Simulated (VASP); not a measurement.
# GdSi2 (P6/mmm) in VASP: a series of runs

GdSi2 is run at these levels: LDA; tasks: single point.

Everything below comes from runs of VASP 6.6.1. Logs are shortened: lines on timing, memory, paths and dates and some standing lists are left out, and cuts for length are marked.

## Step 1: The cell of the first run

The structure is hexagonal, space group P6/mmm (No. 191). The conventional cell has a = 3.990 Å, b = 3.990 Å, c = 4.002 Å, α = 90.00°, β = 90.00°, γ = 120.00°. Gd (site symmetry 6/mmm) has 12 Si at 3.05 Å and 8 Gd at 3.99 to 4.00 Å within 4.1 Å. Si (site symmetry -6m2) has 3 Si at 2.30 Å and 6 Gd at 3.05 Å within 3.1 Å.

## Step 2: Single point, LDA, collinear spin, ferromagnetic start (18.40 Å³/atom)

INCAR reads:

```
SYSTEM = GdSi2
PREC = Accurate
ENCUT = 520
EDIFF = 1E-6
ISMEAR = -1
SIGMA = 0.05
LREAL = .FALSE.
LASPH = .TRUE.
NELM = 150
ALGO = Normal
ISIF = 2
LWAVE = .FALSE.
LCHARG = .FALSE.
ISPIN = 2
MAGMOM = 7 0 0
LORBIT = 11
LMAXMIX = 6
GGA = CA
NBANDS = 24
```

KPOINTS reads:

```
regular mesh
0
G
  8 8 7
  0 0 0
```

POSCAR reads:

```
GdSi2
1.0
    3.9904906827      0.0000000000      0.0000000000
   -1.9952453414      3.4558663048      0.0000000000
    0.0000000000      0.0000000000      4.0024745050
Gd Si
1 2
Direct
    0.0000000000      0.0000000000      0.0000000000
    0.6666666667      0.3333333333      0.5000000000
    0.3333333333      0.6666666667      0.5000000000
```

Potentials or basis: VASP PAW PBE potentials, release 64 (Gd, Si).

The run is started by

```bash
> cat potpaw_PBE.64/Gd/POTCAR potpaw_PBE.64/Si/POTCAR > POTCAR
> mpirun -np 1 vasp_std > vasp.out
```

OUTCAR:

```text
SYSTEM = GdSi2
   PREC = Accurate
   ENCUT = 520
   EDIFF = 1E-6
   ISMEAR = -1
   LREAL = .FALSE.
   LASPH = .TRUE.
   NELM = 150
   ISIF = 2
   ISPIN = 2
   LORBIT = 11
   GGA = CA

 ion  position               nearest neighbor table
   1  0.000  0.000  0.000-   2 3.05   3 3.05   2 3.05   3 3.05   2 3.05   2 3.05   3 3.05   3 3.05
                             2 3.05   2 3.05   3 3.05   3 3.05
   2  0.667  0.333  0.500-   3 2.30   3 2.30   3 2.30   1 3.05   1 3.05   1 3.05   1 3.05   1 3.05
                             1 3.05
   3  0.333  0.667  0.500-   2 2.30   2 2.30   2 2.30   1 3.05   1 3.05   1 3.05   1 3.05   1 3.05
                             1 3.05

  LATTYP: Found a hexagonal cell.
 ALAT       =     3.9904906827
 C/A-ratio  =     1.0030030949

  Lattice vectors:

 A1 = (   3.9904906827,   0.0000000000,   0.0000000000)
 A2 = (  -1.9952453414,   3.4558663048,   0.0000000000)
 A3 = (   0.0000000000,   0.0000000000,   4.0024745050)

Analysis of symmetry for initial positions (statically):
=====================================================================
 Subroutine PRICEL returns:
 Original cell was already a primitive cell.

 Routine SETGRP: Setting up the symmetry group for a
 hexagonal supercell.

 Subroutine GETGRP returns: Found 24 space group operations
 (whereof 24 operations were pure point group operations)
 out of a pool of 24 trial point group operations.

The static configuration has the point symmetry D_6h.

Analysis of symmetry for dynamics (positions and initial velocities):
=====================================================================
 Subroutine PRICEL returns:
 Original cell was already a primitive cell.

 Routine SETGRP: Setting up the symmetry group for a
 hexagonal supercell.

 Subroutine GETGRP returns: Found 24 space group operations
 (whereof 24 operations were pure point group operations)
 out of a pool of 24 trial point group operations.

The dynamic configuration has the point symmetry D_6h.

Analysis of structural, dynamic, and magnetic symmetry:
=====================================================================
 Subroutine PRICEL returns:
 Original cell was already a primitive cell.

 Routine SETGRP: Setting up the symmetry group for a
 hexagonal supercell.

 Subroutine GETGRP returns: Found 24 space group operations
 (whereof 24 operations were pure point group operations)
 out of a pool of 24 trial point group operations.

[... 126 lines left out ...]
   LORBIT       =     11    0 simple, 1 ext, 2 COOP (PROOUT), +10 PAW based schemes
   GGA     = CA    functional components
   LHFCALC =     F    Hartree Fock is set to
   AEXX    =    0.0000 exact exchange contribution
   IVDW    =     0    specifies the selected vdW correction
   LEPSILON=     F    determine dielectric tensor
   LRPA    =     F    only Hartree local field effects (RPA)
 spin polarized calculation
  energy-cutoff  :      520.00
  volume of cell :       55.20
 maximum number of plane-waves:      1515
 NGX is ok and might be reduce to    30
   NGX = 15   NGY = 15   NGZ = 15

 number of electron      25.9999999 magnetization       6.5875281

 Free energy of the ion-electron system (eV)
  ---------------------------------------------------
  ext. energy  EPLUGINS =         0.00000000
  ---------------------------------------------------
  free energy    TOTEN  =       -25.52201713 eV

  energy without entropy =      -25.50057061  energy(sigma->0) =      -25.51129387

 E-fermi :   6.9631     XC(G=0): -11.2330

 val. band max:        6.9623674150   @ k =   0.3750   0.1250   0.4286
 cond. band min:       6.9728583340   @ k =   0.2500   0.1250   0.4286
 fundamental gap:      0.0104909189
 Fermi energy:         6.9630751581

 spin component 1

 k-point     1 :       0.0000    0.0000    0.0000
  band No.  band energies     occupation
      1     -37.2704      1.00000
      2     -14.9613      1.00000
      3     -14.8432      1.00000
      4     -14.8432      1.00000
      5      -5.3007      1.00000
      6       2.9764      1.00000
[... 637 lines left out ...]
     23      13.0465      0.00000
     24      13.4038      0.00000

 [... further k-points ...]

 spin component 2

 k-point     1 :       0.0000    0.0000    0.0000
  band No.  band energies     occupation
      1     -34.5068      1.00000
      2     -12.9838      1.00000
      3     -12.8352      1.00000
      4     -12.8352      1.00000
      5      -5.3221      1.00000
      6       3.5814      1.00000
[... 637 lines left out ...]
     23      13.4443      0.00000
     24      13.6977      0.00000

 [... further k-points ...]

------------------------ aborting loop because EDIFF is reached ----------------------------------------

  FORCE on cell =-STRESS in cart. coord.  units (eV):
  Direction    XX          YY          ZZ          XY          YZ          ZX
  --------------------------------------------------------------------------------------
  -------------------------------------------------------------------------------------
  Total        0.4503318      0.4503318     -0.8643048     -0.0000000     -0.0000000      0.0000000
  in kB       13.0716789     13.0716789    -25.0879809     -0.0000000     -0.0000000      0.0000000
  external PRESSURE =       0.3517923 kB  Pullay stress =       0.0000000 kB

 VOLUME and BASIS-vectors are now :
 -----------------------------------------------------------------------------
  energy-cutoff  :      520.00
  volume of cell :       55.20
      direct lattice vectors                 reciprocal lattice vectors
     3.990490683  0.000000000  0.000000000     0.250595749  0.144681523  0.000000000
    -1.995245341  3.455866305  0.000000000     0.000000000  0.289363046  0.000000000
     0.000000000  0.000000000  4.002474505     0.000000000  0.000000000  0.249845439

 POSITION                                       TOTAL-FORCE (eV/Angst)
 -----------------------------------------------------------------------------------
      0.00000      0.00000      0.00000        -0.000000      0.000000      0.000000
      1.99525      1.15196      2.00124        -0.000000      0.000000      0.000000
     -0.00000      2.30391      2.00124         0.000000     -0.000000      0.000000
 -----------------------------------------------------------------------------------
    total drift:                                0.000000     -0.000000      0.000000

  FREE ENERGIE OF THE ION-ELECTRON SYSTEM (eV)
  ---------------------------------------------------
  free  energy   TOTEN  =       -25.5220171346 eV

  energy  without entropy=      -25.5005706112  energy(sigma->0) =      -25.51129387

 total charge

# of ion       s       p       d       f       tot
--------------------------------------------------
    1        2.014   5.568   0.614   7.085  15.281
    2        0.749   0.949   0.000   0.000   1.698
    3        0.749   0.949   0.000   0.000   1.698
--------------------------------------------------
tot          3.513   7.466   0.614   7.085  18.678

 magnetization (x)

# of ion       s       p       d       f       tot
--------------------------------------------------
    1       -0.006  -0.060   0.050   6.655   6.640
    2       -0.015  -0.031   0.000   0.000  -0.046
    3       -0.015  -0.031   0.000   0.000  -0.046
--------------------------------------------------
tot         -0.035  -0.122   0.050   6.655   6.548
```

OSZICAR:

```text
N       E                     dE             d eps       ncg     rms          rms(c)
DAV:   1     0.125558961413E+03    0.12556E+03   -0.91208E+03  5552   0.494E+03
DAV:   2    -0.691713443575E+01   -0.13248E+03   -0.11731E+03  5776   0.428E+02
DAV:   3    -0.227797714217E+02   -0.15863E+02   -0.15435E+02  6184   0.940E+01
[... 26 lines left out ...]
DAV:  30    -0.255220225810E+02   -0.35297E-04   -0.46763E-04  5512   0.104E-01    0.224E-01
DAV:  31    -0.255220238932E+02   -0.13122E-05   -0.10824E-04  6064   0.430E-01    0.122E-01
DAV:  32    -0.255220171661E+02    0.67271E-05   -0.36249E-05  6456   0.205E-01    0.561E-02
DAV:  33    -0.255220202865E+02   -0.31204E-05   -0.97180E-06  6392   0.109E-01    0.653E-02
DAV:  34    -0.255220171580E+02    0.31285E-05   -0.11262E-05  5456   0.148E-01    0.320E-02
DAV:  35    -0.255220171346E+02    0.23339E-07   -0.57548E-07  2936   0.124E-02
   1 F= -.25522017E+02 E0= -.25511294E+02  d E =-.214465E-01  mag=     6.5874
```

stdout:

```text
POSCAR found type information on POSCAR GdSi
 POSCAR found :  2 types and       3 ions
 scaLAPACK will be used
 -----------------------------------------------------------------------------
|                                                                             |
|                                                                             |
|     You enforced a specific xc type in the INCAR file but a different       |
|     I HOPE YOU KNOW WHAT YOU ARE DOING!                                     |
|                                                                             |
 -----------------------------------------------------------------------------

 LDA part: xc-table for (Slater(with rela. corr.)+CA(PZ))
 , standard interpolation
 POSCAR, INCAR and KPOINTS ok, starting setup
 FFT: planning ... GRIDC
 FFT: planning ... GRID_SOFT
 FFT: planning ... GRID
 WAVECAR not read
 entering main loop
```

Run time: 5.2 min. Hardware: 1 thread of Intel Xeon Platinum 8259CL at 2.50GHz (Skylake/Cascade Lake), shared host; peak memory 0.23 GiB.

Results:

- Free energy: -25.5220 eV
- Pressure: 0.0 GPa
- Net moment: 6.59 μB per cell
- Site moments: Gd +6.64; Si -0.05 μB
- Valence electrons inside the program's atomic spheres: Gd 15.28; Si 1.70

Levels at points of the mesh, in eV from the Fermi level:
Spin up:
```tsv
k point	band 13	band 14	band 15	band 16	band 17	band 18	band 19	band 20
(0.00, 0.00, 0.00)	-3.40	-3.40	-1.91	-1.65	-0.50	1.55	1.55	2.70
(0.50, 0.00, 0.00)	-3.81	-3.24	-2.70	-2.68	1.21	1.53	2.73	3.37
```
Spin down:
```
           k point  band 8  band 9  band 10  band 11  band 12  band 13
(0.00, 0.00, 0.00)   -2.21   -1.38    -1.16     0.25     0.25     0.75
(0.50, 0.00, 0.00)   -2.59   -2.54     0.00     0.65     0.78     0.89
```

Caveat: the PAW data sets were made with another functional, which shifts forces and pressure a little; spin-orbit coupling is left out, which moves the levels of the heavy elements; semilocal functionals describe open f shells poorly, which spoils levels, moments and volumes. The state reached can hang on the start; a lower one may exist.

## Step 3: Single point, LDA, collinear spin, ferromagnetic start (18.40 Å³/atom)

INCAR reads:

```
ALGO     = Normal         # electronic algorithm
EDIFF    = 1E-6           # SCF threshold, eV
ENCUT    = 520            # plane-wave cutoff, eV
GGA      = CA             # functional
ISIF     = 2              # what is computed and relaxed
ISMEAR   = -1             # smearing method
ISPIN    = 2              # spin polarisation
LASPH    = T              # aspherical terms in the spheres
LCHARG   = T              # write CHGCAR
LELF     = T              # ELF
LMAXMIX  = 6              # l up to which the mixer works
LORBIT   = 11             # projections on sites
LREAL    = F              # projectors in reciprocal space
LVHAR    = T            
LWAVE    = F              # write WAVECAR
MAGMOM   = 7 0 0          # initial moments
NBANDS   = 24             # bands
NELM     = 150            # most SCF steps
PREC     = Accurate       # precision mode
SIGMA    = 0.05           # smearing width, eV
```

KPOINTS reads:

```
k-points
0
Gamma
  8 8 7
```

POSCAR is that of step 2.

Potentials or basis: VASP PAW PBE potentials, release 64 (Gd, Si).

The run is started by

```bash
> cat potpaw_PBE.64/Gd/POTCAR potpaw_PBE.64/Si/POTCAR > POTCAR
> mpirun -np 1 vasp_std > vasp.out
```

Wall time 5.5 min (1 thread of Intel Xeon Platinum 8259CL at 2.50GHz (Skylake/Cascade Lake), shared host); peak memory 0.23 GiB.

It converged, with:

```
Free energy                                           : -25.5220 eV
Pressure                                              : 0.0 GPa
Net moment                                            : 6.59 μB per cell
Site moments                                          : Gd +6.64; Si -0.05 μB
Valence electrons inside the program's atomic spheres : Gd 15.28; Si 1.70
```

Stress tensor (GPa, compression positive):
```
 1.31  0.00  0.00
 0.00  1.31  0.00
 0.00  0.00 -2.51
```

Levels at points of the mesh, in eV from the Fermi level:
Spin up:
| k point | band 14 | band 15 | band 16 | band 17 | band 18 | band 19 |
| --- | --- | --- | --- | --- | --- | --- |
| (0.00, 0.00, 0.00) | -3.40 | -1.91 | -1.65 | -0.50 | 1.55 | 1.55 |
| (0.50, 0.00, 0.00) | -3.24 | -2.70 | -2.68 | 1.21 | 1.53 | 2.73 |
Spin down:
```tsv
k point	band 7	band 8	band 9	band 10	band 11	band 12	band 13	band 14
(0.00, 0.00, 0.00)	-3.38	-2.21	-1.38	-1.16	0.25	0.25	0.75	0.75
(0.50, 0.00, 0.00)	-3.85	-2.59	-2.54	0.00	0.65	0.78	0.89	0.91
```

Caveat: the PAW data sets were made with another functional, which shifts forces and pressure a little; spin-orbit coupling is left out, which moves the levels of the heavy elements; semilocal functionals describe open f shells poorly, which spoils levels, moments and volumes.

## Step 4: Single point, LDA, collinear spin, ferromagnetic start

This run uses another cell than the first one, of 19.37 Å³/atom.

INCAR reads:

```
SYSTEM = GdSi2
PREC = Accurate
ENCUT = 520
EDIFF = 1E-6
ISMEAR = -1
SIGMA = 0.05
LREAL = .False.
LASPH = .True.
NELM = 150
ALGO = Normal
ISIF = 2
LWAVE = .False.
LCHARG = .True.
ISPIN = 2
MAGMOM = 7 0 0
LORBIT = 11
LMAXMIX = 6
GGA = CA
LELF = .True.
LVHAR = .True.
NBANDS = 24
```

KPOINTS reads:

```
regular mesh
0
Gamma
  8 8 7
  0 0 0
```

POSCAR reads:

```
GdSi2
1.0
    4.0593057695      0.0000000000      0.0000000000
   -2.0296528848      3.5154619181      0.0000000000
    0.0000000000      0.0000000000      4.0714962500
Gd Si
1 2
Direct
    0.0000000000      0.0000000000      0.0000000000
    0.6666666667      0.3333333333      0.5000000000
    0.3333333333      0.6666666667      0.5000000000
```

The run is started by

```bash
> cat potpaw_PBE.64/Gd/POTCAR potpaw_PBE.64/Si/POTCAR > POTCAR
> mpirun -np 1 vasp_std > vasp.out
```

Wall time 4.4 min (1 thread of Intel Xeon Platinum 8259CL at 2.50GHz (Skylake/Cascade Lake), shared host); peak memory 0.24 GiB.

Results (log left out):

| Property | Result |
| --- | --- |
| Free energy | -25.4818 eV |
| Pressure | -4.3 GPa |
| Net moment | 6.60 μB per cell |
| Site moments | Gd +6.64; Si -0.04 μB |
| Valence electrons inside the program's atomic spheres | Gd 15.24; Si 1.67 |

Stress tensor (GPa, compression positive):
```
-3.59  0.00  0.00
 0.00 -3.59  0.00
 0.00  0.00 -5.73
```

Levels at points of the mesh, in eV from the Fermi level:
Spin up:
| k point | band 14 | band 15 | band 16 | band 17 | band 18 | band 19 |
| --- | --- | --- | --- | --- | --- | --- |
| (0.00, 0.00, 0.00) | -3.26 | -1.92 | -1.50 | -0.78 | 1.50 | 1.50 |
| (0.50, 0.00, 0.00) | -3.27 | -2.56 | -2.55 | 1.14 | 1.54 | 2.51 |
Spin down:
```tsv
k point	band 7	band 8	band 9	band 10	band 11	band 12	band 13	band 14
(0.00, 0.00, 0.00)	-3.25	-2.18	-1.33	-1.22	0.24	0.24	0.68	0.68
(0.50, 0.00, 0.00)	-3.75	-2.45	-2.41	-0.01	0.60	0.70	0.80	0.82
```

Caveat: the cell stands under tension; the PAW data sets were made with another functional, which shifts forces and pressure a little; spin-orbit coupling is left out, which moves the levels of the heavy elements; semilocal functionals describe open f shells poorly, which spoils levels, moments and volumes. The state reached can hang on the start; a lower one may exist.

(Part 1 of 2 ends here.)
